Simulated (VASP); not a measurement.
# CeTe (Fm-3m) in VASP: single point with r2SCAN

Aim: the single point of CeTe with r2SCAN.

Everything below comes from runs of VASP 6.6.1. Logs are shortened: lines on timing, memory, paths and dates and some standing lists are left out, and cuts for length are marked.

## 1. The cell of the first run

The structure is cubic, space group Fm-3m (No. 225). The conventional cell has a = 6.346 Å, b = 6.346 Å, c = 6.346 Å, α = 90.00°, β = 90.00°, γ = 90.00°. Within 4.2 Å of Ce (site symmetry m-3m) lie 6 Te at 3.17 Å. Te (site symmetry m-3m) has 6 Ce at 3.17 Å within 4.2 Å.

## 2. Single point, r2SCAN, collinear spin, ferromagnetic start

The input, POSCAR:

```
CeTe
1.0
    0.0000000000      3.1730000000      3.1730000000
    3.1730000000      0.0000000000      3.1730000000
    3.1730000000      3.1730000000      0.0000000000
Ce Te
1 1
Direct
    0.0000000000      0.0000000000      0.0000000000
    0.5000000000      0.5000000000      0.5000000000
```

The input, INCAR.step1:

```
SYSTEM = CeTe
  ALGO = Normal
  EDIFF = 1E-4
  ENCUT = 520
  GGA = PE
  ISMEAR = -1
  ISPIN = 2
  LASPH = .TRUE.
  LCHARG = .FALSE.
  LMAXMIX = 6
  LREAL = .FALSE.
  LWAVE = .TRUE.
  MAGMOM = 1 0
  NBANDS = 20
  NELM = 150
  PREC = Accurate
  SIGMA = 0.05
```

The input, INCAR.step2:

```
SYSTEM = CeTe
  ALGO = Normal
  EDIFF = 1E-6
  ENCUT = 520
  ISIF = 2
  ISMEAR = -1
  ISPIN = 2
  ISTART = 1
  LASPH = .TRUE.
  LCHARG = .FALSE.
  LMAXMIX = 6
  LMIXTAU = .TRUE.
  LORBIT = 11
  LREAL = .FALSE.
  LWAVE = .FALSE.
  MAGMOM = 1 0
  METAGGA = R2SCAN
  NBANDS = 20
  NELM = 150
  PREC = Accurate
  SIGMA = 0.05
```

The input, KPOINTS:

```
k-points
0
G
  9 9 9
  0 0 0
```

Potentials or basis: VASP PAW PBE potentials, release 64 (Ce, Te).

Launch:

```console
$ cat potpaw_PBE.64/Ce/POTCAR potpaw_PBE.64/Te/POTCAR > POTCAR
$ cp INCAR.step1 INCAR
$ mpirun -np 1 vasp_std > vasp.out
$ cp INCAR.step2 INCAR
$ mpirun -np 1 vasp_std > vasp.out
```

OUTCAR:

```text
SYSTEM = CeTe
   EDIFF = 1E-6
   ENCUT = 520
   ISIF = 2
   ISMEAR = -1
   ISPIN = 2
   ISTART = 1
   LASPH = .TRUE.
   LORBIT = 11
   LREAL = .FALSE.
   METAGGA = R2SCAN
   NELM = 150
   PREC = Accurate

 ion  position               nearest neighbor table
   1  0.000  0.000  0.000-   2 3.17   2 3.17   2 3.17   2 3.17   2 3.17   2 3.17
   2  0.500  0.500  0.500-   1 3.17   1 3.17   1 3.17   1 3.17   1 3.17   1 3.17

  LATTYP: Found a face centered cubic cell.
 ALAT       =     6.3460000000

  Lattice vectors:

 A1 = (   0.0000000000,   3.1730000000,   3.1730000000)
 A2 = (   3.1730000000,   0.0000000000,   3.1730000000)
 A3 = (   3.1730000000,   3.1730000000,   0.0000000000)

Analysis of symmetry for initial positions (statically):
=====================================================================
 Subroutine PRICEL returns:
 Original cell was already a primitive cell.

 Routine SETGRP: Setting up the symmetry group for a
 face centered cubic supercell.

 Subroutine GETGRP returns: Found 48 space group operations
 (whereof 48 operations were pure point group operations)
 out of a pool of 48 trial point group operations.

The static configuration has the point symmetry O_h .

Analysis of symmetry for dynamics (positions and initial velocities):
=====================================================================
 Subroutine PRICEL returns:
 Original cell was already a primitive cell.

 Routine SETGRP: Setting up the symmetry group for a
 face centered cubic supercell.

 Subroutine GETGRP returns: Found 48 space group operations
 (whereof 48 operations were pure point group operations)
 out of a pool of 48 trial point group operations.

The dynamic configuration has the point symmetry O_h .

Analysis of structural, dynamic, and magnetic symmetry:
=====================================================================
 Subroutine PRICEL returns:
 Original cell was already a primitive cell.

 Routine SETGRP: Setting up the symmetry group for a
 face centered cubic supercell.

 Subroutine GETGRP returns: Found 48 space group operations
 (whereof 48 operations were pure point group operations)
 out of a pool of 48 trial point group operations.

The overall configuration has the point symmetry O_h .

 Subroutine INISYM returns: Found 48 space group operations
 (whereof 48 operations are pure point group operations),
 and found     1 'primitive' translations

----------------------------------------------------------------------------------------

                                     Primitive cell

  volume of cell :      63.8911

  direct lattice vectors                    reciprocal lattice vectors
     0.000000000  3.173000000  3.173000000    -0.157579578  0.157579578  0.157579578
     3.173000000  0.000000000  3.173000000     0.157579578 -0.157579578  0.157579578
     3.173000000  3.173000000  0.000000000     0.157579578  0.157579578 -0.157579578

  length of vectors
     4.487299633  4.487299633  4.487299633     0.272935835  0.272935835  0.272935835

  position of ions in fractional coordinates (direct lattice)
     0.000000000  0.000000000  0.000000000
     0.500000000  0.500000000  0.500000000

  ion indices of the primitive-cell ions
   primitive index   ion index
                 1           1
                 2           2

----------------------------------------------------------------------------------------

 KPOINTS: k-points

Automatic generation of k-mesh.
 Grid dimensions read from file:
 generate k-points for:    9    9    9

 Generating k-lattice:

  Cartesian coordinates                     Fractional coordinates (reciprocal lattice)
    -0.017508842  0.017508842  0.017508842     0.111111111  0.000000000  0.000000000
     0.017508842 -0.017508842  0.017508842     0.000000000  0.111111111  0.000000000
     0.017508842  0.017508842 -0.017508842     0.000000000  0.000000000  0.111111111

  Length of vectors
     0.030326204  0.030326204  0.030326204

  Shift w.r.t. Gamma in fractional coordinates (k-lattice)
     0.000000000  0.000000000  0.000000000

 Subroutine IBZKPT returns following result:
 ===========================================

 Found     35 irreducible k-points:

 Following reciprocal coordinates:
            Coordinates               Weight
  0.000000  0.000000  0.000000      1.000000
  0.111111  0.000000  0.000000      8.000000
  0.222222  0.000000  0.000000      8.000000
  0.333333  0.000000  0.000000      8.000000
  0.444444  0.000000  0.000000      8.000000
  0.111111  0.111111  0.000000      6.000000
[... 16 lines left out ...]
 -0.333333  0.333333  0.000000     12.000000
  0.444444  0.444444  0.000000      6.000000
 [... further k-points ...]
   k-points           NKPTS =     35   k-points in BZ     NKDIM =     35   number of bands    NBANDS=     20
   number of dos      NEDOS =    301   number of ions     NIONS =      2
   total plane-waves  NPLWV =  46656
   dimension x,y,z NGX =    36 NGY =   36 NGZ =   36
   dimension x,y,z NGXF=    72 NGYF=   72 NGZF=   72
   ions per type =               1   1
   NGX,Y,Z   is equivalent  to a cutoff of  13.34, 13.34, 13.34 a.u.
   NGXF,Y,Z  is equivalent  to a cutoff of  26.67, 26.67, 26.67 a.u.
 SYSTEM =  CeTe
   PREC   = accura    normal or accurate (medium, high low for compatibility)
   ISTART =      1    job   : 0-new  1-cont  2-samecut
   ICHARG =      0    charge: 1-file 2-atom 10-const
   ISPIN  =      2    spin polarized calculation?
   LNONCOLLINEAR =      F non collinear calculations
   LSORBIT =      F    spin-orbit coupling
   LASPH  =      T    aspherical Exc in radial PAW
   ENCUT  =  520.0 eV  38.22 Ry    6.18 a.u.   8.34  8.34  8.34*2*pi/ulx,y,z
   NELM   =    150;   NELMIN=  2; NELMDL=  0     # of ELM steps
   EDIFF  = 0.1E-05   stopping-criterion for ELM
   LREAL  =      F    real-space projection
[... 7 lines left out ...]
   TEBEG  =    0.0;   TEEND  =   0.0 temperature during run
   PSTRESS=    0.0 pullay stress
   NELECT =      18.0000    total number of electrons
   NUPDOWN=      -1.0000    fix difference up-down
   EMIN   =  10.00;   EMAX   =-10.00  energy-range for DOS
   EFERMI =   0.00;   METHOD = LEGACY
   ISMEAR =    -1;   SIGMA  =   0.05  broadening in eV -4-tet -1-fermi 0-gaus
   EFERMI_NEDOS =   21; number of points for ismear=-14 and -15
   IALGO  =     38    algorithm
   IMIX   =      4    mixing-type and parameters
     AMIX     =   0.40;   BMIX     =  1.00
     AMIX_MAG =   1.60;   BMIX_MAG =  1.00
  volume/ion in A,a.u.               =      31.95       215.58
  Fermi-wavevector in a.u.,A,eV,Ry     =   1.073212  2.028077 15.670978  1.151784
  Thomas-Fermi vector in A             =   2.209005
   LORBIT       =     11    0 simple, 1 ext, 2 COOP (PROOUT), +10 PAW based schemes
   METAGGA = R2SCAN    functional components
   LHFCALC =     F    Hartree Fock is set to
   AEXX    =    0.0000 exact exchange contribution
   IVDW    =     0    specifies the selected vdW correction
   LEPSILON=     F    determine dielectric tensor
   LRPA    =     F    only Hartree local field effects (RPA)
 spin polarized calculation
  energy-cutoff  :      520.00
  volume of cell :       63.89
 maximum number of plane-waves:      1759
 NGX is ok and might be reduce to    36
   NGX = 17   NGY = 17   NGZ = 17

 number of electron      18.0000000 magnetization       1.2874004

 Free energy of the ion-electron system (eV)
  ---------------------------------------------------
  ext. energy  EPLUGINS =         0.00000000
  ---------------------------------------------------
  free energy    TOTEN  =       -59.50497154 eV

  energy without entropy =      -59.44794148  energy(sigma->0) =      -59.47645651

 E-fermi :   7.9848     XC(G=0): -10.2798

 val. band max:        7.9820467942   @ k =   0.4444   0.3333   0.0000
 cond. band min:       7.9905699037   @ k =   0.3333   0.2222   0.1111
 fundamental gap:      0.0085231094
 Fermi energy:         7.9847919101

 spin component 1

 k-point     1 :       0.0000    0.0000    0.0000
  band No.  band energies     occupation
      1     -28.4302      1.00000
      2     -10.8059      1.00000
      3     -10.8057      1.00000
      4     -10.8057      1.00000
      5      -5.0282      1.00000
      6       5.4252      1.00000
[... 12 lines left out ...]
     19       9.5784      0.00000
     20       9.5792      0.00000

 k-point     2 :       0.1111    0.0000    0.0000
  band No.  band energies     occupation
      1     -28.4273      1.00000
      2     -10.8645      1.00000
      3     -10.8073      1.00000
      4     -10.8072      1.00000
      5      -4.8950      1.00000
      6       4.8730      1.00000
[... 498 lines left out ...]
 k-point    24 :       0.4444    0.4444    0.0000
  band No.  band energies     occupation
      1     -28.4012      1.00000
      2     -11.0858      1.00000
      3     -10.9166      1.00000
      4     -10.9166      1.00000
      5      -4.5664      1.00000
      6       3.7617      1.00000
[... 12 lines left out ...]
     19      11.2320      0.00000
     20      11.4405      0.00000

 [... further k-points ...]

 spin component 2

 k-point     1 :       0.0000    0.0000    0.0000
  band No.  band energies     occupation
      1     -27.8020      1.00000
      2     -10.3089      1.00000
      3     -10.3089      1.00000
      4     -10.3089      1.00000
      5      -5.0158      1.00000
      6       5.4540      1.00000
[... 12 lines left out ...]
     19      10.0024      0.00000
     20      10.0024      0.00000

 k-point     2 :       0.1111    0.0000    0.0000
  band No.  band energies     occupation
      1     -27.7991      1.00000
      2     -10.3738      1.00000
      3     -10.3101      1.00000
      4     -10.3101      1.00000
      5      -4.8787      1.00000
      6       4.9320      1.00000
[... 498 lines left out ...]
 k-point    24 :       0.4444    0.4444    0.0000
  band No.  band energies     occupation
      1     -27.7713      1.00000
      2     -10.6004      1.00000
      3     -10.4234      1.00000
      4     -10.4234      1.00000
      5      -4.5870      1.00000
      6       3.8659      1.00000
[... 12 lines left out ...]
     19      11.6698      0.00000
     20      11.7498      0.00000

 [... further k-points ...]
[... 5 lines left out ...]
  --------------------------------------------------------------------------------------
  -------------------------------------------------------------------------------------
  Total        0.7501352      0.7501352      0.7501352      0.0000000      0.0000000     -0.0000000
  in kB       18.8109147     18.8109147     18.8109147      0.0000000      0.0000000     -0.0000000
  external PRESSURE =      18.8109147 kB  Pullay stress =       0.0000000 kB

 VOLUME and BASIS-vectors are now :
 -----------------------------------------------------------------------------
  energy-cutoff  :      520.00
  volume of cell :       63.89
      direct lattice vectors                 reciprocal lattice vectors
     0.000000000  3.173000000  3.173000000    -0.157579578  0.157579578  0.157579578
     3.173000000  0.000000000  3.173000000     0.157579578 -0.157579578  0.157579578
     3.173000000  3.173000000  0.000000000     0.157579578  0.157579578 -0.157579578

 POSITION                                       TOTAL-FORCE (eV/Angst)
 -----------------------------------------------------------------------------------
      0.00000      0.00000      0.00000         0.000000      0.000000      0.000000
      3.17300      3.17300      3.17300         0.000000      0.000000     -0.000000
 -----------------------------------------------------------------------------------
    total drift:                                0.000000      0.000000      0.000000

  FREE ENERGIE OF THE ION-ELECTRON SYSTEM (eV)
  ---------------------------------------------------
  free  energy   TOTEN  =       -59.5049715391 eV

  energy  without entropy=      -59.4479414834  energy(sigma->0) =      -59.47645651

 total charge

# of ion       s       p       d       f       tot
--------------------------------------------------
    1        2.101   5.722   0.710   1.203   9.736
    2        1.347   2.191   0.041   0.000   3.579
--------------------------------------------------
tot          3.448   7.913   0.752   1.203  13.315

 magnetization (x)

# of ion       s       p       d       f       tot
--------------------------------------------------
    1        0.001  -0.013   0.078   1.067   1.132
    2       -0.004  -0.032   0.009   0.000  -0.027
--------------------------------------------------
tot         -0.003  -0.045   0.087   1.067   1.106
```

It took 6.7 min on 1 thread of Intel Xeon Platinum 8259CL at 2.50GHz (Skylake/Cascade Lake), shared host; peak memory 0.31 GiB.

Results:

| Property | Result |
| --- | --- |
| Free energy | -59.5050 eV |
| Pressure | 1.9 GPa |
| Net moment | 1.29 μB per cell |
| Site moments | Ce +1.13; Te -0.03 μB |
| Valence electrons inside the program's atomic spheres | Ce 9.74; Te 3.58 |

Caveat: the magnetic or orbital state may not be the lowest; the PAW data sets were made with another functional, which shifts forces and pressure a little; spin-orbit coupling is left out, which moves the levels of the heavy elements; semilocal functionals describe open f shells poorly, which spoils levels, moments and volumes. The state reached can hang on the start; a lower one may exist.
